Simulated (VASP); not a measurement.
# YbTl (Pm-3m) in VASP: single point with PBEsol

Aim: the single point of YbTl with PBEsol.

Program: VASP 6.6.1. These are calculated values, not measurements. Logs are shortened: lines on timing, memory, paths and dates and some standing lists are left out, and cuts for length are marked.

### 1 The structure

Symmetry: Pm-3m, No. 221, cubic system. Conventional cell: a = 3.782 Å, b = 3.782 Å, c = 3.782 Å, α = 90.00°, β = 90.00°, γ = 90.00°. Yb (site symmetry m-3m) is surrounded by 8 Tl at 3.28 Å. Tl (site symmetry m-3m) is surrounded by 8 Yb at 3.28 Å.

### 2 Single point, PBEsol

INCAR

```
PREC     = Accurate       # precision mode
ENCUT    = 520            # plane-wave cutoff, eV
EDIFF    = 1E-7           # SCF threshold, eV
ISMEAR   = 0              # smearing method
SIGMA    = 0.1            # smearing width, eV
LREAL    = False          # projectors in reciprocal space
LASPH    = True           # aspherical terms in the spheres
NELM     = 100            # most SCF steps
ALGO     = Normal         # electronic algorithm
ISIF     = 2              # what is computed and relaxed
LWAVE    = False          # write WAVECAR
LCHARG   = False          # write CHGCAR
GGA      = PS             # functional
NBANDS   = 26             # bands
```

KPOINTS

```
Automatic mesh
0
Gamma
  5 5 5
```

POSCAR

```
YbTl
1.0
    3.7823645461      0.0000000000      0.0000000000
    0.0000000000      3.7823645461      0.0000000000
    0.0000000000      0.0000000000      3.7823645461
Yb Tl
1 1
Direct
    0.5000000000      0.5000000000      0.5000000000
    0.0000000000      0.0000000000      0.0000000000
```

Potentials or basis: VASP PAW PBE potentials, release 64 (Yb, Tl_d).

The run is started by

```bash
cat potpaw_PBE.64/Yb/POTCAR potpaw_PBE.64/Tl_d/POTCAR > POTCAR
mpirun -np 1 vasp_std > vasp.out
```

OUTCAR:

```text
PREC = Accurate
   ENCUT = 520
   EDIFF = 1E-7
   ISMEAR = 0
   LREAL = False
   LASPH = True
   NELM = 100
   ISIF = 2
   GGA = PS

 ion  position               nearest neighbor table
   1  0.500  0.500  0.500-   2 3.28   2 3.28   2 3.28   2 3.28   2 3.28   2 3.28   2 3.28   2 3.28

   2  0.000  0.000  0.000-   1 3.28   1 3.28   1 3.28   1 3.28   1 3.28   1 3.28   1 3.28   1 3.28

  LATTYP: Found a simple cubic cell.
 ALAT       =     3.7823645461

  Lattice vectors:

 A1 = (   3.7823645461,   0.0000000000,   0.0000000000)
 A2 = (   0.0000000000,   3.7823645461,   0.0000000000)
 A3 = (   0.0000000000,   0.0000000000,   3.7823645461)

Analysis of symmetry for initial positions (statically):
=====================================================================
 Subroutine PRICEL returns:
 Original cell was already a primitive cell.

 Routine SETGRP: Setting up the symmetry group for a
 simple cubic supercell.

 Subroutine GETGRP returns: Found 48 space group operations
 (whereof 48 operations were pure point group operations)
 out of a pool of 48 trial point group operations.

The static configuration has the point symmetry O_h .

Analysis of symmetry for dynamics (positions and initial velocities):
=====================================================================
 Subroutine PRICEL returns:
 Original cell was already a primitive cell.

 Routine SETGRP: Setting up the symmetry group for a
 simple cubic supercell.

 Subroutine GETGRP returns: Found 48 space group operations
 (whereof 48 operations were pure point group operations)
 out of a pool of 48 trial point group operations.

The dynamic configuration has the point symmetry O_h .

 Subroutine INISYM returns: Found 48 space group operations
 (whereof 48 operations are pure point group operations),
 and found     1 'primitive' translations

----------------------------------------------------------------------------------------

                                     Primitive cell

  volume of cell :      54.1116

  direct lattice vectors                    reciprocal lattice vectors
     3.782364546  0.000000000  0.000000000     0.264384881  0.000000000  0.000000000
     0.000000000  3.782364546  0.000000000     0.000000000  0.264384881  0.000000000
     0.000000000  0.000000000  3.782364546     0.000000000  0.000000000  0.264384881

  length of vectors
     3.782364546  3.782364546  3.782364546     0.264384881  0.264384881  0.264384881

  position of ions in fractional coordinates (direct lattice)
     0.500000000  0.500000000  0.500000000
     0.000000000  0.000000000  0.000000000

  ion indices of the primitive-cell ions
   primitive index   ion index
                 1           1
                 2           2

----------------------------------------------------------------------------------------

 KPOINTS: Automatic mesh

Automatic generation of k-mesh.
 Grid dimensions read from file:
 generate k-points for:    5    5    5

 Generating k-lattice:

  Cartesian coordinates                     Fractional coordinates (reciprocal lattice)
     0.052876976  0.000000000  0.000000000     0.200000000  0.000000000  0.000000000
     0.000000000  0.052876976  0.000000000     0.000000000  0.200000000  0.000000000
     0.000000000  0.000000000  0.052876976     0.000000000  0.000000000  0.200000000

  Length of vectors
     0.052876976  0.052876976  0.052876976

  Shift w.r.t. Gamma in fractional coordinates (k-lattice)
     0.000000000  0.000000000  0.000000000

 Subroutine IBZKPT returns following result:
 ===========================================

 Found     10 irreducible k-points:

 Following reciprocal coordinates:
            Coordinates               Weight
  0.000000  0.000000  0.000000      1.000000
  0.200000  0.000000  0.000000      6.000000
  0.400000  0.000000  0.000000      6.000000
  0.200000  0.200000  0.000000     12.000000
  0.400000  0.200000  0.000000     24.000000
  0.400000  0.400000  0.000000     12.000000
  0.200000  0.200000  0.200000      8.000000
  0.400000  0.200000  0.200000     24.000000
  0.400000  0.400000  0.200000     24.000000
  0.400000  0.400000  0.400000      8.000000
   k-points           NKPTS =     10   k-points in BZ     NKDIM =     10   number of bands    NBANDS=     26
   number of dos      NEDOS =    301   number of ions     NIONS =      2
   total plane-waves  NPLWV =  21952
   dimension x,y,z NGX =    28 NGY =   28 NGZ =   28
   dimension x,y,z NGXF=    56 NGYF=   56 NGZF=   56
   ions per type =               1   1
   NGX,Y,Z   is equivalent  to a cutoff of  12.31, 12.31, 12.31 a.u.
   NGXF,Y,Z  is equivalent  to a cutoff of  24.61, 24.61, 24.61 a.u.
 SYSTEM =  unknown system
   PREC   = accura    normal or accurate (medium, high low for compatibility)
   ISTART =      0    job   : 0-new  1-cont  2-samecut
   ICHARG =      2    charge: 1-file 2-atom 10-const
   ISPIN  =      1    spin polarized calculation?
   LNONCOLLINEAR =      F non collinear calculations
   LSORBIT =      F    spin-orbit coupling
   LASPH  =      T    aspherical Exc in radial PAW
   ENCUT  =  520.0 eV  38.22 Ry    6.18 a.u.   7.03  7.03  7.03*2*pi/ulx,y,z
   NELM   =    100;   NELMIN=  2; NELMDL= -5     # of ELM steps
   EDIFF  = 0.1E-06   stopping-criterion for ELM
   LREAL  =      F    real-space projection
   EDIFFG = 0.1E-05   stopping-criterion for IOM
   NSW    =      0    number of steps for IOM
   IBRION =     -1    ionic relax: 0-MD 1-quasi-New 2-CG
   NFREE  =      0    steps in history (QN), initial steepest desc. (CG)
   ISIF   =      2    stress and relaxation
   ISYM   =      2    0-nonsym 1-usesym 2-fastsym
   POTIM  = 0.5000    time-step for ionic-motion
   TEBEG  =    0.0;   TEEND  =   0.0 temperature during run
   PSTRESS=    0.0 pullay stress
   NELECT =      37.0000    total number of electrons
   NUPDOWN=      -1.0000    fix difference up-down
   EMIN   =  10.00;   EMAX   =-10.00  energy-range for DOS
   EFERMI =   0.00;   METHOD = LEGACY
   ISMEAR =     0;   SIGMA  =   0.10  broadening in eV -4-tet -1-fermi 0-gaus
   EFERMI_NEDOS =   21; number of points for ismear=-14 and -15
   IALGO  =     38    algorithm
   IMIX   =      4    mixing-type and parameters
     AMIX     =   0.40;   BMIX     =  1.00
     AMIX_MAG =   1.60;   BMIX_MAG =  1.00
  volume/ion in A,a.u.               =      27.06       182.58
  Fermi-wavevector in a.u.,A,eV,Ry     =   1.442266  2.725487 28.301902  2.080131
  Thomas-Fermi vector in A             =   2.560805
   LORBIT       =      0    0 simple, 1 ext, 2 COOP (PROOUT), +10 PAW based schemes
   GGA     = PS    functional components
   LHFCALC =     F    Hartree Fock is set to
   AEXX    =    0.0000 exact exchange contribution
   IVDW    =     0    specifies the selected vdW correction
   LEPSILON=     F    determine dielectric tensor
   LRPA    =     F    only Hartree local field effects (RPA)
 non-spin polarized calculation
 Gauss-broadening in eV      SIGMA  =   0.10
  energy-cutoff  :      520.00
  volume of cell :       54.11
 maximum number of plane-waves:      1472
   NGX = 15   NGY = 15   NGZ = 15

 number of electron      37.0000008 magnetization

 Free energy of the ion-electron system (eV)
  ---------------------------------------------------
  ext. energy  EPLUGINS =         0.00000000
  ---------------------------------------------------
  free energy    TOTEN  =        -7.42062627 eV

  energy without entropy =       -7.40442679  energy(sigma->0) =       -7.41252653

 E-fermi :   4.8564     XC(G=0): -10.7799

 val. band max:        4.7670575452   @ k =   0.2000   0.2000   0.0000
 cond. band min:       4.8691167505   @ k =   0.2000   0.2000   0.2000
 fundamental gap:      0.1020592054
 Fermi energy:         4.8564414453

 k-point     1 :       0.0000    0.0000    0.0000
  band No.  band energies     occupation
      1     -46.8817      2.00000
      2     -19.1675      2.00000
      3     -19.1675      2.00000
      4     -19.1675      2.00000
      5      -6.8055      2.00000
      6      -6.8055      2.00000
[... 18 lines left out ...]
     25      10.0631      0.00000
     26      10.0631      0.00000

 k-point     2 :       0.2000    0.0000    0.0000
  band No.  band energies     occupation
      1     -46.8802      2.00000
      2     -19.2268      2.00000
      3     -19.1635      2.00000
      4     -19.1635      2.00000
      5      -6.7934      2.00000
      6      -6.7169      2.00000
[... 18 lines left out ...]
     25      11.2440      0.00000
     26      12.0368      0.00000

 k-point     3 :       0.4000    0.0000    0.0000
  band No.  band energies     occupation
      1     -46.8778      2.00000
      2     -19.3207      2.00000
      3     -19.1571      2.00000
      4     -19.1571      2.00000
      5      -6.7738      2.00000
      6      -6.6257      2.00000
[... 18 lines left out ...]
     25      13.0019      0.00000
     26      13.4020      0.00000

 k-point     4 :       0.2000    0.2000    0.0000
  band No.  band energies     occupation
      1     -46.8787      2.00000
      2     -19.2248      2.00000
      3     -19.2165      2.00000
      4     -19.1589      2.00000
      5      -6.7491      2.00000
      6      -6.6624      2.00000
[... 18 lines left out ...]
     25      12.2031      0.00000
     26      14.1038      0.00000

 k-point     5 :       0.4000    0.2000    0.0000
  band No.  band energies     occupation
      1     -46.8764      2.00000
      2     -19.3113      2.00000
      3     -19.2106      2.00000
      4     -19.1513      2.00000
      5      -6.7246      2.00000
      6      -6.6898      2.00000
[... 18 lines left out ...]
     25      12.4460      0.00000
     26      13.2671      0.00000

 k-point     6 :       0.4000    0.4000    0.0000
  band No.  band energies     occupation
      1     -46.8740      2.00000
      2     -19.2974      2.00000
      3     -19.2943      2.00000
      4     -19.1420      2.00000
      5      -6.7858      2.00000
      6      -6.6872      2.00000
[... 18 lines left out ...]
     25      11.0855      0.00000
     26      11.7124      0.00000

 k-point     7 :       0.2000    0.2000    0.2000
  band No.  band energies     occupation
      1     -46.8773      2.00000
      2     -19.2199      2.00000
      3     -19.2121      2.00000
      4     -19.2121      2.00000
      5      -6.6562      2.00000
      6      -6.6562      2.00000
[... 18 lines left out ...]
     25      11.4188      0.00000
     26      13.7793      0.00000

 k-point     8 :       0.4000    0.2000    0.2000
  band No.  band energies     occupation
      1     -46.8749      2.00000
      2     -19.3034      2.00000
      3     -19.2051      2.00000
      4     -19.2050      2.00000
      5      -6.7100      2.00000
      6      -6.6584      2.00000
[... 18 lines left out ...]
     25      12.2346      0.00000
     26      13.1972      0.00000

 k-point     9 :       0.4000    0.4000    0.2000
  band No.  band energies     occupation
      1     -46.8726      2.00000
      2     -19.2915      2.00000
      3     -19.2895      2.00000
      4     -19.1960      2.00000
      5      -6.7624      2.00000
      6      -6.6768      2.00000
[... 18 lines left out ...]
     25      11.4541      0.00000
     26      13.5790      0.00000

 k-point    10 :       0.4000    0.4000    0.4000
  band No.  band energies     occupation
      1     -46.8702      2.00000
      2     -19.2819      2.00000
      3     -19.2818      2.00000
      4     -19.2818      2.00000
      5      -6.7317      2.00000
      6      -6.7042      2.00000
[... 18 lines left out ...]
     25      12.1688      0.00000
     26      12.1688      0.00000

------------------------ aborting loop because EDIFF is reached ----------------------------------------

  FORCE on cell =-STRESS in cart. coord.  units (eV):
  Direction    XX          YY          ZZ          XY          YZ          ZX
  --------------------------------------------------------------------------------------
  -------------------------------------------------------------------------------------
  Total       -0.0490432     -0.0490432     -0.0490432     -0.0000000     -0.0000000     -0.0000000
  in kB       -1.4521079     -1.4521079     -1.4521079     -0.0000000     -0.0000000     -0.0000000
  external PRESSURE =      -1.4521079 kB  Pullay stress =       0.0000000 kB

 VOLUME and BASIS-vectors are now :
 -----------------------------------------------------------------------------
  energy-cutoff  :      520.00
  volume of cell :       54.11
      direct lattice vectors                 reciprocal lattice vectors
     3.782364546  0.000000000  0.000000000     0.264384881  0.000000000  0.000000000
     0.000000000  3.782364546  0.000000000     0.000000000  0.264384881  0.000000000
     0.000000000  0.000000000  3.782364546     0.000000000  0.000000000  0.264384881

 POSITION                                       TOTAL-FORCE (eV/Angst)
 -----------------------------------------------------------------------------------
      1.89118      1.89118      1.89118         0.000000      0.000000      0.000000
      0.00000      0.00000      0.00000         0.000000      0.000000      0.000000
 -----------------------------------------------------------------------------------
    total drift:                                0.000000      0.000000      0.000000

  FREE ENERGIE OF THE ION-ELECTRON SYSTEM (eV)
  ---------------------------------------------------
  free  energy   TOTEN  =        -7.4206262687 eV

  energy  without entropy=       -7.4044267912  energy(sigma->0) =       -7.41252653
```

Run time: 23 s. Hardware: 1 thread of Intel Xeon Platinum 8559C (Emerald Rapids), shared host; peak memory 0.17 GiB.

What came out:

```yaml
Free_energy: -7.4206 eV
Pressure: -0.1 GPa
Band_gap_on_the_k_mesh: none (metal or under the smearing width)
```

Caveat: the PAW data sets were made with another functional, which shifts forces and pressure a little; without U or exact exchange the f levels are misplaced, which can shift volumes. Spin-orbit coupling is left out, which matters for the levels of Tl, Yb.
